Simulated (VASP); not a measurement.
Input of a VASP 6.6.1 run:

POSCAR

```
ZnSe
1.0
    0.0000000000      2.8329456615      2.8329456615
    2.8329456615      0.0000000000      2.8329456615
    2.8329456615      2.8329456615      0.0000000000
Se Zn
1 1
Direct
    0.7500000000      0.7500000000      0.7500000000
    0.0000000000      0.0000000000      0.0000000000
```

Contents of INCAR.step1:

```
SYSTEM = ZnSe
  PREC = Accurate
  ENCUT = 520
  ISMEAR = -1
  SIGMA = 0.05
  LREAL = .FALSE.
  LASPH = .TRUE.
  NELM = 60
  NBANDS = 16
  GGA = PE
  ALGO = Normal
  EDIFF = 1E-4
  LWAVE = .TRUE.
  LCHARG = .FALSE.
```

The input INCAR.step2:

```
SYSTEM = ZnSe
  PREC = Accurate
  ENCUT = 520
  EDIFF = 1E-6
  ISMEAR = -1
  SIGMA = 0.05
  LREAL = .FALSE.
  LASPH = .TRUE.
  NELM = 60
  ALGO = Normal
  ISIF = 2
  LWAVE = .FALSE.
  LCHARG = .FALSE.
  METAGGA = R2SCAN
  LMIXTAU = .TRUE.
  NBANDS = 16
  ISTART = 1
```

KPOINTS

```
regular mesh
0
G
  8 8 8
  0 0 0
```

Potentials or basis: VASP PAW PBE potentials, release 64 (Se, Zn).

The run is started by

```console
$ cat potpaw_PBE.64/Se/POTCAR potpaw_PBE.64/Zn/POTCAR > POTCAR
$ cp INCAR.step1 INCAR
$ mpirun -np 1 vasp_std > vasp.out
$ cp INCAR.step2 INCAR
$ mpirun -np 1 vasp_std > vasp.out
```

**Question.** Estimate the pressure.

**Answer.** 0.1 GPa.

**Question.** Estimate the band gap on the k mesh.

**Answer.** 1.87 eV, direct.

Caveat: the PAW data sets were made with another functional, which shifts forces and pressure a little.

**Measured values to compare with.**

From “Alloy Disordering Effects on the Thermal Conductivity and Energy Gap Temperature Dependence of Cd1−xZnxSe Ternary Crystals Grown by the Bridgman Method”, 2023, pmc:10253836, for a bulk crystal of ZnSe at 300 K: band gap 2.695 ± 0.003 eV (an exciton energy, a little under the gap).

Measured gap of ZnSe: 2.695 eV (an exciton energy, a little under the gap; 300 K; “Alloy Disordering Effects on the Thermal Conductivity and Energy Gap Temperature Dependence of Cd1−xZnxSe Ternary Crystals Grown by the Bridgman Method”, 2023, pmc:10253836). This calculation gives 1.87 eV (-0.82 eV). Spin-orbit coupling on Se is left out. The value is that of r2SCAN, without temperature or zero-point motion.

Timing: the r2SCAN single point behind this (2 atoms in its input) needed 49 s on one MPI rank of Intel Xeon 6975P-C (Granite Rapids). The host was shared with other jobs, which can slow a run.
